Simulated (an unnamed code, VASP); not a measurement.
# SnTe: VASP beside the unnamed code, part 2 of 2

One calculation is typed for both programs; each brings its own data sets. How far apart do they land? The cell is taken from a series of runs on this material, whose earlier steps may have relaxed, scaled, displaced or heated it; both programs get it as it stands.

VASP 6.6.1 and the unnamed code.

So far: The structure; VASP: zone-centre phonons, PBEsol.

## Step 3: unnamed code: zone-centre phonons, PBEsol

Level of this step: the unnamed code beside VASP: Kohn-Sham DFT, plane waves, PBEsol (unnamed code).

The unnamed code runs on its PAW soft_1 files.

The same cell, functional, mesh and smearing now go to the unnamed code, which takes its cutoff from its data sets.

Input file input.yaml:

```yaml
crystal:
  lattice:
    - [0.0, 3.1410450292, 3.2698962926]
    - [3.1410450292, 0.0, 3.2698962926]
    - [3.1410450292, 3.1410450292, 0.0]
  atoms:
    - { symbol: Sn, position: [0.0, 0.0, 0.0] }
    - { symbol: Te, position: [0.5, 0.5, 0.5] }
kpoints:
  mp_grid: { grid: [12, 12, 12] }
hamiltonian:
  xc: pbesol
  pseudopotentials: { kind: paw, paw: { folder: soft_1 }, xc_functional: pbe }
scf:
  occupations: { method: gaussian, width: 0.01 }
output:
  eigenvalues: true
phonons:
  method: dfpt
```

Run with:

```bash
dft run input.yaml --threads 4 --pin off --max-ram 10240MiB --backend cpu --events-out ev --progress --plain --runs-dir out
```

Numbers of over 12 decimals in the logs are rounded to 6 here.

The program printed:

```text
zone centre: on kpoints.mp_grid the ground state, and the responses unless they are solved on pairs of k-points, stand on 280 of the mesh's 1728 k-points, reduced under 8 symmetry operations, with k and −k counted as one. Each operation leaves every solved displacement unchanged or reverses it
Engine: dft, x86_64-unknown-linux-gnu
Pseudopotentials: kind: paw
Pseudopotential: Sn, paw, valence charge 14, recommended cutoff 420 eV (normal), soft_1/Sn.paw
Pseudopotential: Te, paw, valence charge 16, recommended cutoff 420 eV (normal), soft_1/Te.paw
Functional definition: PBEsol
  exchange = pbesol_x
  correlation = pbesol_c
Crystal: 2 atoms, lattice volume = 64.523 Å³
Basis set: ecut = 420 eV, 1267 PW (Γ), exchange–correlation on 64×64×64 points (8 copies of the dense FFT grid, shifted against one another)
Bands: 19, of which v1, the nominal top of the filled ones, is band 15 counted from 1 (14 counted from 0)
Symmetry: 16 space group operations
k-points: 280 of 1728 (irreducible under 8 space group operations)
Non-local potential: Sn, projectors of the file, l = 0: 2, l = 1: 2, l = 2: 2, l = 3: 1
Non-local potential: Te, projectors of the file, l = 0: 2, l = 1: 2, l = 2: 2, l = 3: 1
PAW form: soft (Blöchl's): semilocal exchange-correlation on the pseudo side does not see the compensation charge
PAW frozen core: Sn, regenerated for the run's functional, and the local potential with it (the file was generated under x = pbe(κ = 0.804, μ = 0.219515), c = pbe(β = 0.066725))
PAW frozen core: Te, regenerated for the run's functional, and the local potential with it (the file was generated under x = pbe(κ = 0.804, μ = 0.219515), c = pbe(β = 0.066725))
PAW one-centre angular grid: Sn, 590 points (default); XC on 64 Gauss nodes
PAW one-centre angular grid: Te, 590 points (default); XC on 64 Gauss nodes
Initial density: superposition of atomic densities (chi_scale 0.1, normalization cell, long waves kept (reshape's long-wave potential 0.00 eV rms))
Initial wavefunctions: pseudopotential atomic-orbital guess
Functional: x = pbesol(κ = 0.804, μ = 0.123457), c = pbesol(β = 0.046)
SCF iter   1: F=—  HF=-12851.981674 eV  |F-HF|=—  |Δ(HF+E_count)|=         —  Δρ=1.08e-2  dr2=8.44e-2  ethr=3.10e-3  ⟨swp⟩=7.6  Hψ=30925  notcnv=0
preconditioner: auto → none  [insulator: Δε(μ)=0.124 eV  Ē_g=8.539 eV  σ=0.010 eV  W_gap=1.00  n_scr=14 (ndim 8)  ℏωp=14.6 eV  f_vac=0.000  D(μ)=0.00/eV (n_scr^D=0)  ε∞_Penn≈3.9]
SCF iter   2: F=—  HF=-12851.972673 eV  |F-HF|=—  |Δ(HF+E_count)|=   9.00e-3  Δρ=5.41e-3  dr2=2.16e-2  ethr=2.81e-4  ⟨swp⟩=2.0  Hψ=8733  notcnv=0
SCF iter   3: F=—  HF=-12851.971860 eV  |F-HF|=—  |Δ(HF+E_count)|=   8.13e-4  Δρ=3.80e-4  dr2=5.10e-5  ethr=7.21e-5  ⟨swp⟩=3.2  Hψ=8486  notcnv=0
SCF iter   4: F=—  HF=-12851.971883 eV  |F-HF|=—  |Δ(HF+E_count)|=   2.38e-5  Δρ=1.15e-4  dr2=3.77e-6  ethr=1.70e-7  ⟨swp⟩=2.0  Hψ=9886  notcnv=0
SCF iter   5: F=—  HF=-12851.971885 eV  |F-HF|=—  |Δ(HF+E_count)|=   1.63e-6  Δρ=1.64e-5  dr2=6.71e-8  ethr=1.26e-8  ⟨swp⟩=2.0  Hψ=9520  notcnv=0
SCF iter   6: F=—  HF=-12851.971885 eV  |F-HF|=—  |Δ(HF+E_count)|=   1.43e-8  Δρ=2.62e-6  dr2=4.32e-9  ethr=2.24e-10  ⟨swp⟩=2.0  Hψ=9520  notcnv=0
SCF iter   7: F=—  HF=-12851.971885 eV  |F-HF|=—  |Δ(HF+E_count)|=  9.57e-10  Δρ=4.47e-7  dr2=1.36e-10  ethr=1.44e-11  ⟨swp⟩=2.8  Hψ=9368  notcnv=0
SCF iter   8: F=—  HF=-12851.971885 eV  |F-HF|=—  |Δ(HF+E_count)|=  2.18e-11  Δρ=1.65e-7  dr2=1.59e-11  ethr=1.00e-12  ⟨swp⟩=7.9  Hψ=29720  notcnv=0
SCF iter   9: F=-12851.971885 eV  HF=-12851.971885 eV  |F-HF|=3.64e-12  |Δ(HF+E_count)|=  3.64e-12  Δρ=2.00e-8  dr2=1.52e-13  ethr=1.00e-12  ⟨swp⟩=6.1  Hψ=22946  notcnv=0
SCF 1 converged in 9 iterations: F = -12851.971885 eV  dr2 = 1.52e-13
  greatest PAW one-centre occupation: 0.998 electrons in one spin orbital (limit 2), on the Te atom at site 1 (counted from 0), in its partial waves of l = 2
DFPT response loops at Γ: preconditioner auto → Resta (q_TF=auto, 2.401 Å⁻¹)  ε∞=21.2 (no band partly filled); β = 1.00, the filter's whole step (`scf.mixing.beta` (0.50) is not read by the response loops at its default; to damp them type it under 1.00, their step now; it binds the ground state too); Broyden in place of MSR1
SCF converged after 9 iterations
Free energy (F): -12851.971885 eV
Harris-Foulkes:  -12851.971885 eV  (|F-HF|=3.64e-12)
Internal energy: -12851.971885 eV  (E = F + TS)
E sigma→0 (E₀):  -12851.971885 eV
Fermi energy:    9.073821 eV
--- Per-component energies (eV) ---
  E_band       = -367.918216
  E_kinetic    = 338.490263
  E_local      = -2734.571614  (includes V_loc(G=0)·N_el)
  E_nonlocal   = 215.400538
  E_hartree    = 1356.265234
  E_xc         = -245.961617
  E_vxc        = -181.789996  (∫ρ·V_xc dr)
  E_paw        = -8888.274581  (= ΣΔE_a)
  E_vpaw       = -717.978232  (= ΣTr[D̂ρ^β])
  E_aug_tail   = 0.000376  (compensation charges beyond the density's cutoff)
  E_ewald      = -2893.980136
  E_core_change = 0.659651  (= ΣΔE_core)
  E_smearing   = -0.000000  (= −TS)
  E_closure    = 0.000000  (closes the sum)
  Σ components = -12851.971885   (vs F -12851.971885, Δ=0.00e0)
--- Band table (eV; the first three rows and the last of 280) ---
  k-point 0: bands = [... 11 lower, 4.2609, 6.8973, 6.8973, 7.3125, 11.7549, 12.6732, 12.6732, 13.6972]
  k-point 1: bands = [... 11 lower, 3.9505, 6.9169, 7.0486, 7.3809, 11.4713, 12.3235, 12.3331, 13.7652]
  k-point 2: bands = [... 11 lower, 3.2503, 6.9772, 7.1667, 7.7032, 10.8702, 11.6019, 11.6377, 13.8396]
  k-point 279: bands = [... 11 lower, 2.7973, 3.7618, 5.5496, 5.5496, 11.3838, 13.9705, 13.9705, 14.8185]
--- Phonons (Γ-DFPT): 4 representative perturbations + reference, on 280 of 1728 k-points (Σ response iterations 12) ---
  k mesh reduced under 8 symmetry operations, with k and −k counted as one. Each operation leaves every solved displacement unchanged or reverses it
  ASR residual: 5.913e-5 → 0.000e0 eV/Å²; symmetrization residual: 6.956e-6 eV/Å²
  ASR residual per site (eV/Å²): 5.91e-5 2.01e-5
  Γ frequencies (cm⁻¹): -54.75 0.00 0.00 0.00 16.26 16.26
  non-analytic LO–TO correction: not included (Born effective charges unavailable; polar crystals: no LO–TO splitting at Γ)
```

It took 63 s on 4 threads of AMD EPYC (Zen 3), shared host; peak memory 1.2 GiB.

In the SCF lines HF is the Harris–Foulkes energy and dr2 the Hartree energy of the density residual, in eV; the loop may stop once dr2 is under the threshold and the program's other checks hold. Hψ counts applications of the Hamiltonian.

## Step 4: Differences

Known differences besides the potentials themselves: the data sets hold 30 valence electrons in the unnamed code (on its PAW soft_1 files) and 20 in VASP; the cutoff is 420 eV in the unnamed code and 500 eV in VASP; the unnamed code makes its cores anew for this functional, VASP keeps those of its PBE data sets. Total energies have different zeros and are not compared.

Both answers:

| quantity | unnamed code | VASP | difference |
| --- | --- | --- | --- |
| optical mode 1 (imaginary, printed as negative) (cm⁻¹) | -54.8 | -54.0 | -0.7 |
| optical mode 2 to 3 (cm⁻¹) | 16.3 | 21.0 | -4.7 |

Modes are paired by rising frequency, not by their patterns, so a pair may set unlike modes beside each other; they are those without the splitting of longitudinal modes.

## Step 5: What came out

* r.m.s. difference of the optical zone-centre modes, each program's sorted by frequency (zone-centre phonons, PBEsol): 3.9 cm⁻¹

**Reading.** The r.m.s. difference of the optical zone-centre modes, each program's sorted by frequency is 3.9 cm⁻¹ (zone-centre phonons, PBEsol). The data sets hold unlike numbers of valence electrons (30 in the unnamed code and 20 in VASP), so part of the differences may come from the potentials. Such differences can come from data sets, numerical settings and the points named under the comparisons, not from the functional's error against experiment.

[Lines on the potential files, build, host, timing and source positions are cut from VASP's logs without a mark.]

[Logs are printed without paths, hosts, clocks, repeated set-up lines and the standing remarks that a program may print on its own settings, such as how far it seeks lower states.]

[Hosts, paths, dates, database ids (printed as entryN), source tags and the programs' standing remarks are cut or masked in the printed files.]

[VASP runs that did not converge can be left out without a line of their own.]
